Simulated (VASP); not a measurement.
# ScAu3 (Fm-3m) in VASP: single point with PBEsol

Aim: the single point of ScAu3 with PBEsol.

Program: VASP 6.6.1. These are calculated values, not measurements. Logs are shortened: lines on timing, memory, paths and dates and some standing lists are left out, and cuts for length are marked.

### 1 The cell of the first run

The structure is cubic, space group Fm-3m (No. 225). Conventional cell: a = 6.629 Å, b = 6.629 Å, c = 6.629 Å, α = 90.00°, β = 90.00°, γ = 90.00°. Within 3.8 Å of Sc (site symmetry m-3m) lie 14 Au at 2.87 to 3.31 Å. Within 3.8 Å of Au (site symmetry -43m) lie 4 Sc at 2.87 Å and 10 Au at 2.87 to 3.31 Å. Au (site symmetry m-3m) has 8 Au at 2.87 Å and 6 Sc at 3.31 Å within 3.8 Å.

### 2 Single point, PBEsol

INCAR reads:

```
SYSTEM = ScAu3
ALGO = Normal
EDIFF = 1E-7
ENCUT = 520
GGA = PS
ISIF = 2
ISMEAR = -1
LASPH = .TRUE.
LCHARG = .TRUE.
LELF = .TRUE.
LREAL = .FALSE.
LVHAR = .TRUE.
LWAVE = .FALSE.
NBANDS = 30
NELM = 80
PREC = Accurate
SIGMA = 0.02
```

KPOINTS reads:

```
k-points
0
G
  8 8 8
  0 0 0
```

POSCAR reads:

```
ScAu3
1.0
    0.0000000000      3.3144903600      3.3144903600
    3.3144903600      0.0000000000      3.3144903600
    3.3144903600      3.3144903600      0.0000000000
Sc Au
1 3
Direct
    0.0000000000      0.0000000000      0.0000000000
    0.2500000000      0.2500000000      0.2500000000
    0.7500000000      0.7500000000      0.7500000000
    0.5000000000      0.5000000000      0.5000000000
```

Potentials or basis: VASP PAW PBE potentials, release 64 (Sc_sv, Au).

Launch:

```sh
$ cat potpaw_PBE.64/Sc_sv/POTCAR potpaw_PBE.64/Au/POTCAR > POTCAR
$ mpirun -np 1 vasp_std > vasp.out
```

OUTCAR:

```text
SYSTEM = ScAu3
   EDIFF = 1E-7
   ENCUT = 520
   GGA = PS
   ISIF = 2
   ISMEAR = -1
   LASPH = .TRUE.
   LREAL = .FALSE.
   NELM = 80
   PREC = Accurate

 ion  position               nearest neighbor table
   1  0.000  0.000  0.000-   3 2.87   3 2.87   3 2.87   2 2.87   2 2.87   2 2.87   3 2.87   2 2.87
                             4 3.31   4 3.31   4 3.31   4 3.31   4 3.31   4 3.31
   2  0.250  0.250  0.250-   1 2.87   1 2.87   1 2.87   4 2.87   4 2.87   4 2.87   4 2.87   1 2.87
                             3 3.31   3 3.31   3 3.31   3 3.31   3 3.31   3 3.31
   3  0.750  0.750  0.750-   4 2.87   4 2.87   4 2.87   1 2.87   1 2.87   1 2.87   4 2.87   1 2.87
                             2 3.31   2 3.31   2 3.31   2 3.31   2 3.31   2 3.31
   4  0.500  0.500  0.500-   2 2.87   2 2.87   2 2.87   3 2.87   3 2.87   3 2.87   3 2.87   2 2.87
                             1 3.31   1 3.31   1 3.31   1 3.31   1 3.31   1 3.31

  LATTYP: Found a face centered cubic cell.
 ALAT       =     6.6289807200

  Lattice vectors:

 A1 = (   0.0000000000,   3.3144903600,   3.3144903600)
 A2 = (   3.3144903600,   0.0000000000,   3.3144903600)
 A3 = (   3.3144903600,   3.3144903600,   0.0000000000)

Analysis of symmetry for initial positions (statically):
=====================================================================
 Subroutine PRICEL returns:
 Original cell was already a primitive cell.

 Routine SETGRP: Setting up the symmetry group for a
 face centered cubic supercell.

 Subroutine GETGRP returns: Found 48 space group operations
 (whereof 48 operations were pure point group operations)
 out of a pool of 48 trial point group operations.

The static configuration has the point symmetry O_h .

Analysis of symmetry for dynamics (positions and initial velocities):
=====================================================================
 Subroutine PRICEL returns:
 Original cell was already a primitive cell.

 Routine SETGRP: Setting up the symmetry group for a
 face centered cubic supercell.

 Subroutine GETGRP returns: Found 48 space group operations
 (whereof 48 operations were pure point group operations)
 out of a pool of 48 trial point group operations.

The dynamic configuration has the point symmetry O_h .

 Subroutine INISYM returns: Found 48 space group operations
 (whereof 48 operations are pure point group operations),
 and found     1 'primitive' translations

----------------------------------------------------------------------------------------

                                     Primitive cell

  volume of cell :      72.8250

  direct lattice vectors                    reciprocal lattice vectors
     0.000000000  3.314490360  3.314490360    -0.150852754  0.150852754  0.150852754
     3.314490360  0.000000000  3.314490360     0.150852754 -0.150852754  0.150852754
     3.314490360  3.314490360  0.000000000     0.150852754  0.150852754 -0.150852754

  length of vectors
     4.687397219  4.687397219  4.687397219     0.261284635  0.261284635  0.261284635

  position of ions in fractional coordinates (direct lattice)
     0.000000000  0.000000000  0.000000000
     0.250000000  0.250000000  0.250000000
     0.750000000  0.750000000  0.750000000
     0.500000000  0.500000000  0.500000000

  ion indices of the primitive-cell ions
   primitive index   ion index
                 1           1
                 2           2
                 3           3
                 4           4

----------------------------------------------------------------------------------------

 KPOINTS: k-points

Automatic generation of k-mesh.
 Grid dimensions read from file:
 generate k-points for:    8    8    8

 Generating k-lattice:

  Cartesian coordinates                     Fractional coordinates (reciprocal lattice)
    -0.018856594  0.018856594  0.018856594     0.125000000  0.000000000  0.000000000
     0.018856594 -0.018856594  0.018856594     0.000000000  0.125000000  0.000000000
     0.018856594  0.018856594 -0.018856594     0.000000000  0.000000000  0.125000000

  Length of vectors
     0.032660579  0.032660579  0.032660579

  Shift w.r.t. Gamma in fractional coordinates (k-lattice)
     0.000000000  0.000000000  0.000000000

 Subroutine IBZKPT returns following result:
 ===========================================

 Found     29 irreducible k-points:

 Following reciprocal coordinates:
            Coordinates               Weight
  0.000000  0.000000  0.000000      1.000000
  0.125000  0.000000  0.000000      8.000000
  0.250000  0.000000  0.000000      8.000000
  0.375000  0.000000  0.000000      8.000000
  0.500000  0.000000  0.000000      4.000000
  0.125000  0.125000  0.000000      6.000000
[... 16 lines left out ...]
  0.500000  0.250000  0.125000     48.000000
 -0.375000  0.250000  0.125000     24.000000
 [... further k-points ...]
   k-points           NKPTS =     29   k-points in BZ     NKDIM =     29   number of bands    NBANDS=     30
   number of dos      NEDOS =    301   number of ions     NIONS =      4
   total plane-waves  NPLWV =  46656
   dimension x,y,z NGX =    36 NGY =   36 NGZ =   36
   dimension x,y,z NGXF=    72 NGYF=   72 NGZF=   72
   ions per type =               1   3
   NGX,Y,Z   is equivalent  to a cutoff of  12.77, 12.77, 12.77 a.u.
   NGXF,Y,Z  is equivalent  to a cutoff of  25.54, 25.54, 25.54 a.u.
 SYSTEM =  ScAu3
   PREC   = accura    normal or accurate (medium, high low for compatibility)
   ISTART =      0    job   : 0-new  1-cont  2-samecut
   ICHARG =      2    charge: 1-file 2-atom 10-const
   ISPIN  =      1    spin polarized calculation?
   LNONCOLLINEAR =      F non collinear calculations
   LSORBIT =      F    spin-orbit coupling
   LASPH  =      T    aspherical Exc in radial PAW
   ENCUT  =  520.0 eV  38.22 Ry    6.18 a.u.   8.72  8.72  8.72*2*pi/ulx,y,z
   NELM   =     80;   NELMIN=  2; NELMDL= -5     # of ELM steps
   EDIFF  = 0.1E-06   stopping-criterion for ELM
   LREAL  =      F    real-space projection
   EDIFFG = 0.1E-05   stopping-criterion for IOM
   NSW    =      0    number of steps for IOM
   IBRION =     -1    ionic relax: 0-MD 1-quasi-New 2-CG
   NFREE  =      0    steps in history (QN), initial steepest desc. (CG)
   ISIF   =      2    stress and relaxation
   ISYM   =      2    0-nonsym 1-usesym 2-fastsym
   POTIM  = 0.5000    time-step for ionic-motion
   TEBEG  =    0.0;   TEEND  =   0.0 temperature during run
   PSTRESS=    0.0 pullay stress
   NELECT =      44.0000    total number of electrons
   NUPDOWN=      -1.0000    fix difference up-down
   EMIN   =  10.00;   EMAX   =-10.00  energy-range for DOS
   EFERMI =   0.00;   METHOD = LEGACY
   ISMEAR =    -1;   SIGMA  =   0.02  broadening in eV -4-tet -1-fermi 0-gaus
   EFERMI_NEDOS =   21; number of points for ismear=-14 and -15
   IALGO  =     38    algorithm
   IMIX   =      4    mixing-type and parameters
     AMIX     =   0.40;   BMIX     =  1.00
     AMIX_MAG =   1.60;   BMIX_MAG =  1.00
  volume/ion in A,a.u.               =      18.21       122.86
  Fermi-wavevector in a.u.,A,eV,Ry     =   1.383988  2.615358 26.060906  1.915423
  Thomas-Fermi vector in A             =   2.508534
   LORBIT       =      0    0 simple, 1 ext, 2 COOP (PROOUT), +10 PAW based schemes
   GGA     = PS    functional components
   LHFCALC =     F    Hartree Fock is set to
   AEXX    =    0.0000 exact exchange contribution
   IVDW    =     0    specifies the selected vdW correction
   LEPSILON=     F    determine dielectric tensor
   LRPA    =     F    only Hartree local field effects (RPA)
 non-spin polarized calculation
  energy-cutoff  :      520.00
  volume of cell :       72.82
 maximum number of plane-waves:      1980
   NGX = 17   NGY = 17   NGZ = 17

 number of electron      43.9999999 magnetization

 Free energy of the ion-electron system (eV)
  ---------------------------------------------------
  ext. energy  EPLUGINS =         0.00000000
  ---------------------------------------------------
  free energy    TOTEN  =       -20.78364885 eV

  energy without entropy =      -20.78150751  energy(sigma->0) =      -20.78257818

 E-fermi :   7.9460     XC(G=0): -12.1992

 val. band max:        7.9401166965   @ k =   0.3750   0.2500   0.0000
 cond. band min:       8.0024451633   @ k =  -0.2500   0.3750   0.1250
 fundamental gap:      0.0623284668
 Fermi energy:         7.9460418127

 k-point     1 :       0.0000    0.0000    0.0000
  band No.  band energies     occupation
      1     -41.8783      2.00000
      2     -20.5884      2.00000
      3     -20.5884      2.00000
      4     -20.5884      2.00000
      5      -1.0010      2.00000
      6       1.7008      2.00000
[... 22 lines left out ...]
     29      13.8971      0.00000
     30      13.8971      0.00000

 k-point     2 :       0.1250    0.0000    0.0000
  band No.  band energies     occupation
      1     -41.8782      2.00000
      2     -20.5896      2.00000
      3     -20.5885      2.00000
      4     -20.5885      2.00000
      5      -0.8023      2.00000
      6       1.7929      2.00000
[... 22 lines left out ...]
     29      13.9864      0.00000
     30      13.9864      0.00000

 k-point     3 :       0.2500    0.0000    0.0000
  band No.  band energies     occupation
      1     -41.8780      2.00000
      2     -20.5925      2.00000
      3     -20.5886      2.00000
      4     -20.5886      2.00000
      5      -0.2415      2.00000
      6       2.0488      2.00000
[... 22 lines left out ...]
     29      14.1136      0.00000
     30      14.1185      0.00000

 k-point     4 :       0.3750    0.0000    0.0000
  band No.  band energies     occupation
      1     -41.8778      2.00000
      2     -20.5954      2.00000
      3     -20.5887      2.00000
      4     -20.5887      2.00000
      5       0.5596      2.00000
      6       2.2202      2.00000
[... 616 lines left out ...]
     29      12.8321      0.00000
     30      13.9074      0.00000

 k-point    23 :       0.5000    0.2500    0.1250
  band No.  band energies     occupation
      1     -41.8776      2.00000
      2     -20.5948      2.00000
      3     -20.5904      2.00000
      4     -20.5888      2.00000
      5       0.8692      2.00000
      6       1.9271      2.00000
[... 22 lines left out ...]
     29      13.2070      0.00000
     30      14.3743      0.00000

 k-point    24 :      -0.3750    0.2500    0.1250
  band No.  band energies     occupation
      1     -41.8776      2.00000
      2     -20.5950      2.00000
      3     -20.5910      2.00000
      4     -20.5889      2.00000
      5       1.2874      2.00000
      6       1.7527      2.00000
[... 22 lines left out ...]
     29      13.1258      0.00000
     30      14.6980      0.00000

 [... further k-points ...]

------------------------ aborting loop because EDIFF is reached ----------------------------------------

  FORCE on cell =-STRESS in cart. coord.  units (eV):
  Direction    XX          YY          ZZ          XY          YZ          ZX
  --------------------------------------------------------------------------------------
  -------------------------------------------------------------------------------------
  Total       -1.8795021     -1.8795021     -1.8795021      0.0000000      0.0000000     -0.0000000
  in kB      -41.3497715    -41.3497715    -41.3497715      0.0000000      0.0000000     -0.0000000
  external PRESSURE =     -41.3497715 kB  Pullay stress =       0.0000000 kB

 VOLUME and BASIS-vectors are now :
 -----------------------------------------------------------------------------
  energy-cutoff  :      520.00
  volume of cell :       72.82
      direct lattice vectors                 reciprocal lattice vectors
     0.000000000  3.314490360  3.314490360    -0.150852754  0.150852754  0.150852754
     3.314490360  0.000000000  3.314490360     0.150852754 -0.150852754  0.150852754
     3.314490360  3.314490360  0.000000000     0.150852754  0.150852754 -0.150852754

 POSITION                                       TOTAL-FORCE (eV/Angst)
 -----------------------------------------------------------------------------------
      0.00000      0.00000      0.00000         0.000000      0.000000      0.000000
      1.65725      1.65725      1.65725        -0.000000     -0.000000      0.000000
      4.97174      4.97174      4.97174         0.000000      0.000000     -0.000000
      3.31449      3.31449      3.31449         0.000000      0.000000      0.000000
 -----------------------------------------------------------------------------------
    total drift:                                0.000000      0.000000      0.000000

  FREE ENERGIE OF THE ION-ELECTRON SYSTEM (eV)
  ---------------------------------------------------
  free  energy   TOTEN  =       -20.7836488508 eV

  energy  without entropy=      -20.7815075057  energy(sigma->0) =      -20.78257818
```

Wall time 1.9 min (1 thread of Intel Xeon 8259CL, shared host); peak memory 0.23 GiB.

What came out:

```yaml
Free_energy: -20.7836 eV
Pressure: -4.1 GPa
Band_gap_on_the_k_mesh: zero (bands 22 and 23 overlap by 2.53 eV)
```

Levels at points of the mesh, in eV from the Fermi level:
```tsv
k point	band 20	band 21	band 22	band 23	band 24	band 25
(0.00, 0.00, 0.00)	-3.02	1.07	1.07	1.07	2.12	2.35
(0.50, 0.00, 0.00)	-2.79	-2.14	0.58	0.58	1.92	1.97
(0.50, 0.50, 0.00)	-2.35	-2.27	-0.36	-0.36	-0.26	1.97
```

Caveat: the cell stands under tension; the PAW data sets were made with another functional, which shifts forces and pressure a little; spin-orbit coupling is left out, which moves the levels of the heavy elements.
